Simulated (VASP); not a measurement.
**Band edges against the vacuum: Ge(110)**

Aim: ionisation energy and electron affinity of Ge(110), from a slab and a bulk run lined up through core potentials.

Calculated with VASP 6.6.1; r2SCAN; plane waves and PAW (Ge).

**What experiment says.**

For Ge, diamond (bulk germanium, literature value), “Evidence for spin-to-charge conversion by Rashba coupling in metallic states at the Fe/Ge(111) interface” (2016, pmc:5171917) quotes earlier work: lattice constant a (cubic lattice constant, quoted experimental value) 5.657 Å [quoted experimental value, passing remark in the paper's theory part; no source or …].

For Ge, diamond (Ge reference, 300 K), “Electronic and optical properties of SixGe1-x-ySny alloys lattice-matched to Ge” (2021, arxiv:2109.02782) gives, by photoreflectance: band gap (direct gap E0 (Gamma7c-Gamma8v)) 0.807 eV [room temperature; average of 10 fitting runs of the PR spectrum].

Report form: the programs' logs are mostly left out.

**1. The structure**

It takes space group Fd-3m (No. 227, cubic). Conventional cell: a = 5.660 Å, b = 5.660 Å, c = 5.660 Å, α = 90.00°, β = 90.00°, γ = 90.00°. Ge has 4 Ge at 2.45 Å nearest.

**2. Relaxing the bulk crystal**

First cell and atoms are relaxed at a raised cutoff, so that later runs start from this functional's own cell.

Input file INCAR:

```
SYSTEM = Ge
PREC = Accurate
ENCUT = 350
EDIFF = 1E-06
NELM = 120
ISMEAR = 0
SIGMA = 0.03
LREAL = .FALSE.
ALGO = Normal
METAGGA = R2SCAN
LASPH = .TRUE.
NBANDS = 10
LORBIT = 11
LWAVE = .FALSE.
LCHARG = .FALSE.
KPAR = 4
IBRION = 2
NSW = 40
ISIF = 3
EDIFFG = -0.02
POTIM = 0.4
```

Input file POSCAR:

```
Ge
1.0
    0.0000000000      2.8300000000      2.8300000000
    2.8300000000      0.0000000000      2.8300000000
    2.8300000000      2.8300000000      0.0000000000
Ge
2
Direct
    0.0000000000      0.0000000000      0.0000000000
    0.2500000000      0.2500000000      0.2500000000
```

Input file KPOINTS:

```
Automatic mesh
0
Gamma
6 6 6
0 0 0
```

PAW data sets: Ge (PBE family, release 64).

Started as:

```
> mpirun -np 4 vasp_std
```

The job ended after 26 s (4 MPI ranks of AMD EPYC 7R43, shared host; peak memory 0.41 GiB; 99 s of CPU time).

The PAW data sets were made with PBE, which is usual practice but a small mismatch for other functionals. The data set Ge keeps the semicore shell frozen, which is cheaper and a little less accurate. The run keeps the 48 symmetry operations of its start, so it cannot find a distortion of lower symmetry.

Step by step:

| step | energy less that of the first step (eV) | largest force (eV/Å) | pressure (GPa) | volume (Å³) |
| --- | --- | --- | --- | --- |
| 1 | 0.0000 | 0.0000 | 0.67 | 45.33 |
| 2 | -0.0008 | 0.0000 | -0.16 | 45.83 |
| 3 | -0.0008 | 0.0000 | 0.00 | 45.73 |

| conventional cell, symmetrised | before | after | change |
| --- | --- | --- | --- |
| a (Å) | 5.660 | 5.676 | +0.3 % |
| b (Å) | 5.660 | 5.676 | +0.3 % |
| c (Å) | 5.660 | 5.676 | +0.3 % |
| volume (Å³/atom) | 22.67 | 22.86 | +0.9 % |

Final coordinates:

```xyz
2
Lattice="0.0000 2.8382 2.8382 2.8382 0.0000 2.8382 2.8382 2.8382 0.0000" Properties=species:S:1:pos:R:3 pbc="T T T"
Ge    0.0000    0.0000    0.0000
Ge    1.4191    1.4191    1.4191
```

Numbers from this step:

```
electronic cycles   : 20
electrons           : 8
free energy (TOTEN) : -27.69 eV
Fermi energy        : 3.598 eV
```

The run ended after 3 ionic steps, 0.001 eV below its first step, once forces and stress met EDIFFG = -0.02.

**3. Band edges of the bulk**

A static bulk run at the slab's cutoff gives the band edges and the core potentials that tie them to the slab.

Input file INCAR:

```
SYSTEM = Ge
PREC = Normal
ENCUT = 320
EDIFF = 1E-06
NELM = 120
ISMEAR = 0
SIGMA = 0.03
LREAL = .FALSE.
ALGO = Normal
METAGGA = R2SCAN
LASPH = .TRUE.
NBANDS = 10
LORBIT = 11
LWAVE = .FALSE.
LCHARG = .FALSE.
KPAR = 4
```

Input file POSCAR:

```
Ge
1.0
    0.0000000000      2.8382092299      2.8382092299
    2.8382092299      0.0000000000      2.8382092299
    2.8382092299      2.8382092299      0.0000000000
Ge
2
Direct
    0.0000000000      0.0000000000      0.0000000000
    0.2500000000      0.2500000000      0.2500000000
```

Input file KPOINTS:

```
Automatic mesh
0
Gamma
13 13 13
0 0 0
```

Started as:

```
> mpirun -np 4 vasp_std
```

Elapsed: 17 s, on 4 MPI ranks; peak memory 0.37 GiB; 66 s of CPU time.

The gap is read on the k-mesh alone, so it is an upper bound where the band edges lie off the mesh.

This step gave:

| Quantity | Value |
| --- | --- |
| electronic cycles | 12 |
| free energy (TOTEN) | -27.72 eV |
| Fermi energy | 3.660 eV |
| metallic | no |
| gap on the k-mesh | 0.3891 eV |
| least direct gap on the k-mesh | 0.3891 eV |

**4. Relaxing the slab**

System of this step: Ge(110). The cell holds 18 atoms: 18 Ge. Cell: a = 4.014 Å, b = 5.676 Å, c = 32.055 Å, α = 90.0°, β = 90.0°, γ = 90.0°. It derives from Ge. 9 layers, cut at this functional's lattice. Vacuum lies along c.

All atoms relax at the fixed cell.

Input file INCAR:

```
SYSTEM = Ge
PREC = Normal
ENCUT = 320
EDIFF = 1E-05
NELM = 120
ISMEAR = 0
SIGMA = 0.03
LREAL = Auto
ALGO = Normal
METAGGA = R2SCAN
LASPH = .TRUE.
NBANDS = 54
LORBIT = 11
LWAVE = .FALSE.
LCHARG = .FALSE.
KPAR = 2
NCORE = 2
IBRION = 2
NSW = 60
ISIF = 2
EDIFFG = -0.03
POTIM = 0.4
MAXMIX = 40
IDIPOL = 3
LDIPOL = .TRUE.
DIPOL = 0.5 0.5 0.5
```

Input file POSCAR:

```
Ge
1.0
    4.0138339858      0.0000000000      0.0000000000
    0.0000000000      5.6764184598      0.0000000000
    0.0000000000      0.0000000000     32.0553359431
Ge
18
Direct
    0.7500000000      0.3750000000      0.7504315700
    0.2500000000      0.6250000000      0.7504315700
    0.2500000000      0.8750000000      0.6878236700
    0.7500000000      0.1250000000      0.6878236700
    0.7500000000      0.3750000000      0.6252157800
    0.2500000000      0.6250000000      0.6252157800
    0.2500000000      0.8750000000      0.5626078900
    0.7500000000      0.1250000000      0.5626078900
    0.7500000000      0.3750000000      0.5000000000
    0.2500000000      0.6250000000      0.5000000000
    0.2500000000      0.8750000000      0.4373921100
    0.7500000000      0.1250000000      0.4373921100
    0.7500000000      0.3750000000      0.3747842200
    0.2500000000      0.6250000000      0.3747842200
    0.2500000000      0.8750000000      0.3121763300
    0.7500000000      0.1250000000      0.3121763300
    0.7500000000      0.3750000000      0.2495684300
    0.2500000000      0.6250000000      0.2495684300
```

Input file KPOINTS:

```
Automatic mesh
0
Gamma
6 4 1
0 0 0
```

Started as:

```
> mpirun -np 4 vasp_std
```

The job ended after 13 min (4 MPI ranks; peak memory 0.89 GiB).

The run keeps the 8 symmetry operations of its start, so it cannot find a distortion of lower symmetry.

Relaxation path:

| step | energy less that of the first step (eV) | largest force (eV/Å) |
| --- | --- | --- |
| 1 | 0.0000 | 0.3126 |
| 2 | -0.0162 | 0.2086 |
| 3 | -0.0269 | 0.1254 |
| 4 | -0.0282 | 0.1388 |
| 5 | -0.0321 | 0.0686 |
| 6 | -0.0331 | 0.0577 |
| 7 | -0.0332 | 0.0644 |
| 8 | -0.0341 | 0.0315 |
| 9 | -0.0344 | 0.0312 |
| 10 | -0.0351 | 0.0195 |

The atoms that moved most (Å):

| atom | dx | dy | dz | length |
| --- | --- | --- | --- | --- |
| Ge2 | 0.000 | -0.041 | -0.004 | 0.041 |
| Ge1 | 0.000 | 0.041 | -0.004 | 0.041 |
| Ge18 | 0.000 | -0.041 | 0.004 | 0.041 |
| Ge17 | 0.000 | 0.041 | 0.004 | 0.041 |
| Ge3 | 0.000 | -0.008 | 0.034 | 0.034 |
| Ge4 | 0.000 | 0.008 | 0.034 | 0.034 |
| Ge15 | 0.000 | -0.008 | -0.034 | 0.034 |
| Ge16 | 0.000 | 0.008 | -0.034 | 0.034 |

The relaxed structure:

```cif
data_structure
_symmetry_space_group_name_H-M 'P 1'
_symmetry_Int_Tables_number 1
_cell_length_a 4.0138
_cell_length_b 5.6764
_cell_length_c 32.0553
_cell_angle_alpha 90.000
_cell_angle_beta 90.000
_cell_angle_gamma 90.000
_cell_volume 730.36
loop_
_atom_site_label
_atom_site_type_symbol
_atom_site_fract_x
_atom_site_fract_y
_atom_site_fract_z
_atom_site_occupancy
Ge1 Ge 0.75000 0.38220 0.75029 1
Ge2 Ge 0.25000 0.61780 0.75029 1
Ge3 Ge 0.25000 0.87366 0.68887 1
Ge4 Ge 0.75000 0.12634 0.68887 1
Ge5 Ge 0.75000 0.37408 0.62545 1
Ge6 Ge 0.25000 0.62592 0.62545 1
Ge7 Ge 0.25000 0.87467 0.56246 1
Ge8 Ge 0.75000 0.12533 0.56246 1
Ge9 Ge 0.75000 0.37546 0.50000 1
Ge10 Ge 0.25000 0.62454 0.50000 1
Ge11 Ge 0.25000 0.87467 0.43754 1
Ge12 Ge 0.75000 0.12533 0.43754 1
Ge13 Ge 0.75000 0.37408 0.37455 1
Ge14 Ge 0.25000 0.62592 0.37455 1
Ge15 Ge 0.25000 0.87366 0.31113 1
Ge16 Ge 0.75000 0.12634 0.31113 1
Ge17 Ge 0.75000 0.38220 0.24971 1
Ge18 Ge 0.25000 0.61780 0.24971 1
```

This step gave:

- electronic cycles: 62
- electrons: 72
- free energy (TOTEN): -245.0659 eV
- energy at zero smearing: -245.0629 eV
- Fermi energy: -0.3327 eV
- metallic: yes
- dipole moment: 0, 0, 0 e·Å

The run ended after 10 ionic steps, 0.035 eV below its first step, once the forces on the free atoms met EDIFFG = -0.03.

**5. Vacuum level and density of states**

A static run writes the electrostatic potential without exchange and correlation (LVHAR), which is flat in the vacuum and gives the level to count from. The dipole correction cancels the field that unlike faces would set up across the vacuum.

Input file INCAR:

```
SYSTEM = Ge
PREC = Normal
ENCUT = 320
EDIFF = 1E-06
NELM = 120
ISMEAR = 0
SIGMA = 0.03
LREAL = Auto
ALGO = Normal
METAGGA = R2SCAN
LASPH = .TRUE.
NBANDS = 54
LORBIT = 11
LWAVE = .FALSE.
LCHARG = .TRUE.
KPAR = 2
IDIPOL = 3
LDIPOL = .TRUE.
DIPOL = 0.5 0.5 0.5
LVHAR = .TRUE.
LVACPOTAV = .TRUE.
NEDOS = 1500
```

Input file POSCAR:

```
Ge
1.0
    4.0138339858      0.0000000000      0.0000000000
    0.0000000000      5.6764184598      0.0000000000
    0.0000000000      0.0000000000     32.0553359431
Ge
18
Direct
    0.7500000000      0.3821978202      0.7502946323
    0.2500000000      0.6178021798      0.7502946323
    0.2500000000      0.8736602196      0.6888698719
    0.7500000000      0.1263397804      0.6888698719
    0.7500000000      0.3740768837      0.6254481492
    0.2500000000      0.6259231163      0.6254481492
    0.2500000000      0.8746741494      0.5624596504
    0.7500000000      0.1253258506      0.5624596504
    0.7500000000      0.3754594207      0.5000000000
    0.2500000000      0.6245405793      0.5000000000
    0.2500000000      0.8746741494      0.4375403496
    0.7500000000      0.1253258506      0.4375403496
    0.7500000000      0.3740768837      0.3745518508
    0.2500000000      0.6259231163      0.3745518508
    0.2500000000      0.8736602196      0.3111301281
    0.7500000000      0.1263397804      0.3111301281
    0.7500000000      0.3821978202      0.2497053677
    0.2500000000      0.6178021798      0.2497053677
```

KPOINTS is that of step 4.

Input file KPOINTS_OPT:

```
Line mode
14
Line-mode
Reciprocal
  0.00000000   0.00000000   0.00000000 GAMMA
  0.50000000   0.00000000   0.00000000 X

  0.50000000   0.00000000   0.00000000 X
  0.50000000   0.50000000   0.00000000 S

  0.50000000   0.50000000   0.00000000 S
  0.00000000   0.50000000   0.00000000 Y

  0.00000000   0.50000000   0.00000000 Y
  0.00000000   0.00000000   0.00000000 GAMMA

  0.00000000   0.00000000   0.00000000 GAMMA
  0.50000000   0.50000000   0.00000000 S
```

Started as:

```
> mpirun -np 4 vasp_std
```

The job ended after 11 min (4 MPI ranks; peak memory 1.1 GiB).

Numbers from this step:

| Item | Value |
| --- | --- |
| electronic cycles | 23 |
| Fermi energy | -0.3322 eV |
| vacuum levels | 4.623, 4.623 eV |
| work functions of the upper and lower face | 4.955, 4.955 eV |

The electronic bands at the labelled points (eV, zero at the Fermi level; # counts the bands kept):

| point | #25 | #26 | #27 | #28 | #29 | #30 | #31 | #32 |
| --- | --- | --- | --- | --- | --- | --- | --- | --- |
| Γ | -0.39 | -0.07 | 0.06 | 0.20 | 0.40 | 0.93 | 1.18 | 1.48 |
| 0.46 of the way | -1.58 | -1.16 | -0.36 | -0.32 | 0.44 | 0.89 | 1.65 | 1.76 |
| X | -1.93 | -1.93 | -0.17 | -0.17 | -0.06 | -0.06 | 1.33 | 1.33 |
| 0.54 of the way | -1.82 | -1.82 | -0.16 | -0.16 | 0.00 | 0.00 | 1.91 | 1.91 |
| S | -1.55 | -1.55 | -0.43 | -0.43 | -0.01 | -0.01 | 1.62 | 1.62 |
| 0.54 of the way | -1.47 | -1.39 | 0.02 | 0.08 | 0.28 | 0.28 | 2.39 | 2.40 |
| Y | -1.28 | -1.25 | -0.29 | -0.16 | -0.14 | 0.02 | 0.94 | 1.21 |
| 0.46 of the way | -0.77 | -0.77 | -0.17 | -0.12 | 0.42 | 0.49 | 1.22 | 1.42 |
| Γ | -0.39 | -0.07 | 0.06 | 0.20 | 0.40 | 0.93 | 1.18 | 1.48 |
| 0.54 of the way | -1.41 | -1.13 | -0.15 | -0.01 | 0.01 | 0.31 | 1.93 | 2.01 |
| S | -1.55 | -1.55 | -0.43 | -0.43 | -0.01 | -0.01 | 1.62 | 1.62 |

The planar average of the electrostatic potential oscillates, so the rows of the table below give means over windows of 1.95 Å about each position, cut where the curve ends. Its maxima inside the range that stand out by 2 % of the span (Å: eV): 9.0: -0.127, 11.0: 0.16, 13.1: -0.0242, 15.0: -0.142, 17.1: -0.142, 19.0: -0.0242, 21.1: 0.16, 23.0: -0.127. Its minima: 8.2: -4.57, 10.2: -4.86, 12.2: -5.05, 14.3: -5.07, 16.3: -5.09, 17.7: -5.07, 19.8: -5.05, 21.9: -4.86, 23.8: -4.57.

Zero at the Fermi level. The planar average of the electrostatic potential by height; means over each step:

height (Å), planar average of the electrostatic potential (eV) and a bar from the least value:
```
     0.97       4.96 ##############################
     2.92       4.96 ##############################
     4.87       4.93 ##############################
     6.82       1.82 ###################
     8.77      -3.09 #
    10.72      -3.10 #
    12.67      -3.27 
    14.62      -3.37 
    16.57      -3.39 
    18.52      -3.32 
    20.47      -3.25 #
    22.42      -3.25 #
    24.38      -1.97 #####
    26.32       4.73 #############################
    28.27       4.95 ##############################
    30.22       4.96 ##############################
```

Density of states in the PAW spheres, an atom over height of the layer and energy from the Fermi level.

Ten even steps from '_' (0.02 states/eV) to '@' (0.70 states/eV), each cell a mean:
```
**--..______..--**
@@--....__....--@@
--______________--
..................
..__..........__..
--====++++++====--
==--====--====--==
++**++++**++++**++
==++++++++++++++==
::++==------==++::
::==============::
..::--======--::..
____..::::::..____
__________________
..______________..
..______________..
::::..........::::
__________________
--::::......::::--
..::::......::::..
====++==++==++====
..::::::--::::::..
```
Columns: height of the layer (Å) from 8 to 24.1; rows upwards: energy from the Fermi level (eV) from -7.9 to 0.5.

Electrostatic potential energy in the cb plane at fractional x = 0.250, with atoms of Ge within 0.2 Å of it. With pseudopotentials it is smooth inside the atoms' cores, unlike the true potential.

Ten even steps from '0' (-31 eV) to '9' (5 eV), each cell a mean:
```
61120489998710203899997202027999999999999999
50592278888605921788887039407899999999999999
60240377777612402777777214117877899999999999
74112662014751126630137520157411489999999999
67777730430677777404305776774033068999999999
68888721860588888318704888883177048999999999
78999840211689998502106899985022068999999999
89999874225899998742258999997412489999999999
99999988778999999887889999999877899999999999
99999999999999999999999999999999999999999999
99999999999999999999999999999999999999999999
99999999999999999999999999999999999999999999
99999999999999999999999999999999999999999999
98878899999988788999999888889999999999999999
86224789999863247899998732378999999999999999
```
Columns run along c (16.0 Å, from fractional 0.41 to 0.91 of the cell; values clipped at the 3rd and 97th percentile), rows up along b (5.7 Å). Atoms in or near the plane, at fractional coordinates: Ge at (0.75, 0.62), Ge at (0.69, 0.87), Ge at (0.63, 0.63), Ge at (0.56, 0.87), Ge at (0.50, 0.62), Ge at (0.44, 0.87).

Valence density in the cb plane at fractional x = 0.250, with atoms of Ge within 0.2 Å of it. It is the smooth field of the valence electrons, not physical close to the nuclei.

Ten even steps from '0' (-0.07 e/Å³) to '9' (0.47 e/Å³), each cell a mean:
```
57647642223576466422234765674321111111111111
77205864334772048643346730386433221111111111
99537986667995369876678963598665432111111111
99879999789998789997899987899987742111111111
87666897348976667973489766679745763211111111
74334685027753345760177543457511763211111111
53222467557532223675575322246644763211111111
32112246776321122467764221234677642111111111
21111234554211112345542211123455422111111111
21111122332211111223322111122233221111111111
11111112221111111122211111111222111111111111
11222111111112221111111122211111111111111111
22332211111223322111111223221111111111111111
23554321111234543211112345432111111111111111
36777432112357775321123577753211111111111111
```
Columns run along c (16.0 Å, from fractional 0.41 to 0.91 of the cell), rows up along b (5.7 Å). Atoms in or near the plane, at fractional coordinates: Ge at (0.75, 0.62), Ge at (0.69, 0.87), Ge at (0.63, 0.63), Ge at (0.56, 0.87), Ge at (0.50, 0.62), Ge at (0.44, 0.87).

The map of layer states is cut here 0.5 eV above the Fermi level, so it leaves out the states above that.

The vacuum level lies 4.96 eV above the Fermi level at the upper face; both faces agree, as the slab has next to no dipole.

The program found no field-free point at its default tolerance, but its printed level agrees with the flat part of the planar average.

On this mesh the fine structure of the density of states is sampling noise, and high empty states may be cut by the number of bands.

**6. Lining up bulk and slab**

This step: band edges against the vacuum, r2SCAN; plane waves and PAW (VASP 6.6.1).

No new run; the numbers come from the runs before.

Numbers from this step:

```yaml
ionisation_energy: 4.905 eV
offset_spread: 0.03020 eV
bulk_gap: 0.3891 eV
slab_gap: 0 eV
electron_affinity: 4.516 eV
buckling: 0 Å
tilt: 0 degree
surface_energy_relaxed: 1.566 J/m²
```

The averaged core potentials of the four middle atoms lie -3.744 eV from those of the bulk run. The bulk valence top (3.462 eV), moved by that offset, is taken from the upper vacuum level (4.623 eV).

**7. Results**

```
ionisation energy       : 4.90 eV
electron affinity       : 4.52 eV
buckling                : 0 Å
surface energy, relaxed : 1.57 J/m²
```

**Reading.** The bulk valence-band top lies 4.90 eV below the vacuum of Ge(110), and the conduction-band bottom 4.52 eV. The symmetry kept forbids the top layer to buckle, so all numbers belong to a flat surface that may not be the lowest. It costs 1.57 J/m². The slab itself is metallic, through states of its surfaces. The offsets of the four middle atoms spread by 0.03 eV; a shift common to all four would not show in it. One thickness was run. Semilocal band edges put the valence top too high and the gap too small. Spin-orbit coupling, left out here, would raise the valence top further.

Comparison with the measured values:

```
                  quantity  measured           r2SCAN
    lattice constant a (Å)     5.657   5.676 (+0.3 %)
band gap (direct gap) (eV)     0.807  0.39 (-0.42 eV)
```

Measured values from pmc:5171917 (2016) and arxiv:2109.02782 (2021).

Verdict: The lattice constant a is off by +0.3 %: good agreement. The band gap is off by -0.42 eV: a clear miss. Local and semilocal functionals usually give gaps below the measured ones. An optical gap can lie under the band gap by the exciton's binding. Zero-point and thermal motion shift the measured gap. The grades are ours: good and fair within 0.7 and 1.5 % for the lattice constant a. For lattice constants the calculation has a static lattice, without zero-point motion or thermal expansion. As a rule both would widen the computed cell, so the excess over experiment is if anything larger than shown.

[Lines on the potential files, build, host, timing and source positions are cut from VASP's logs without a mark.]

[Logs are printed without paths, hosts, clocks, repeated set-up lines and the standing remarks that a program may print on its own settings, such as how far it seeks lower states.]

[Hosts, paths, dates, database ids (printed as entryN), source tags and the programs' standing remarks are cut or masked in the printed files.]

[Runs that stopped without an error message from VASP are left out.]

[In band tables of VASP the shares of atoms and orbitals are scaled to a sum of 1 inside the atoms' spheres.]
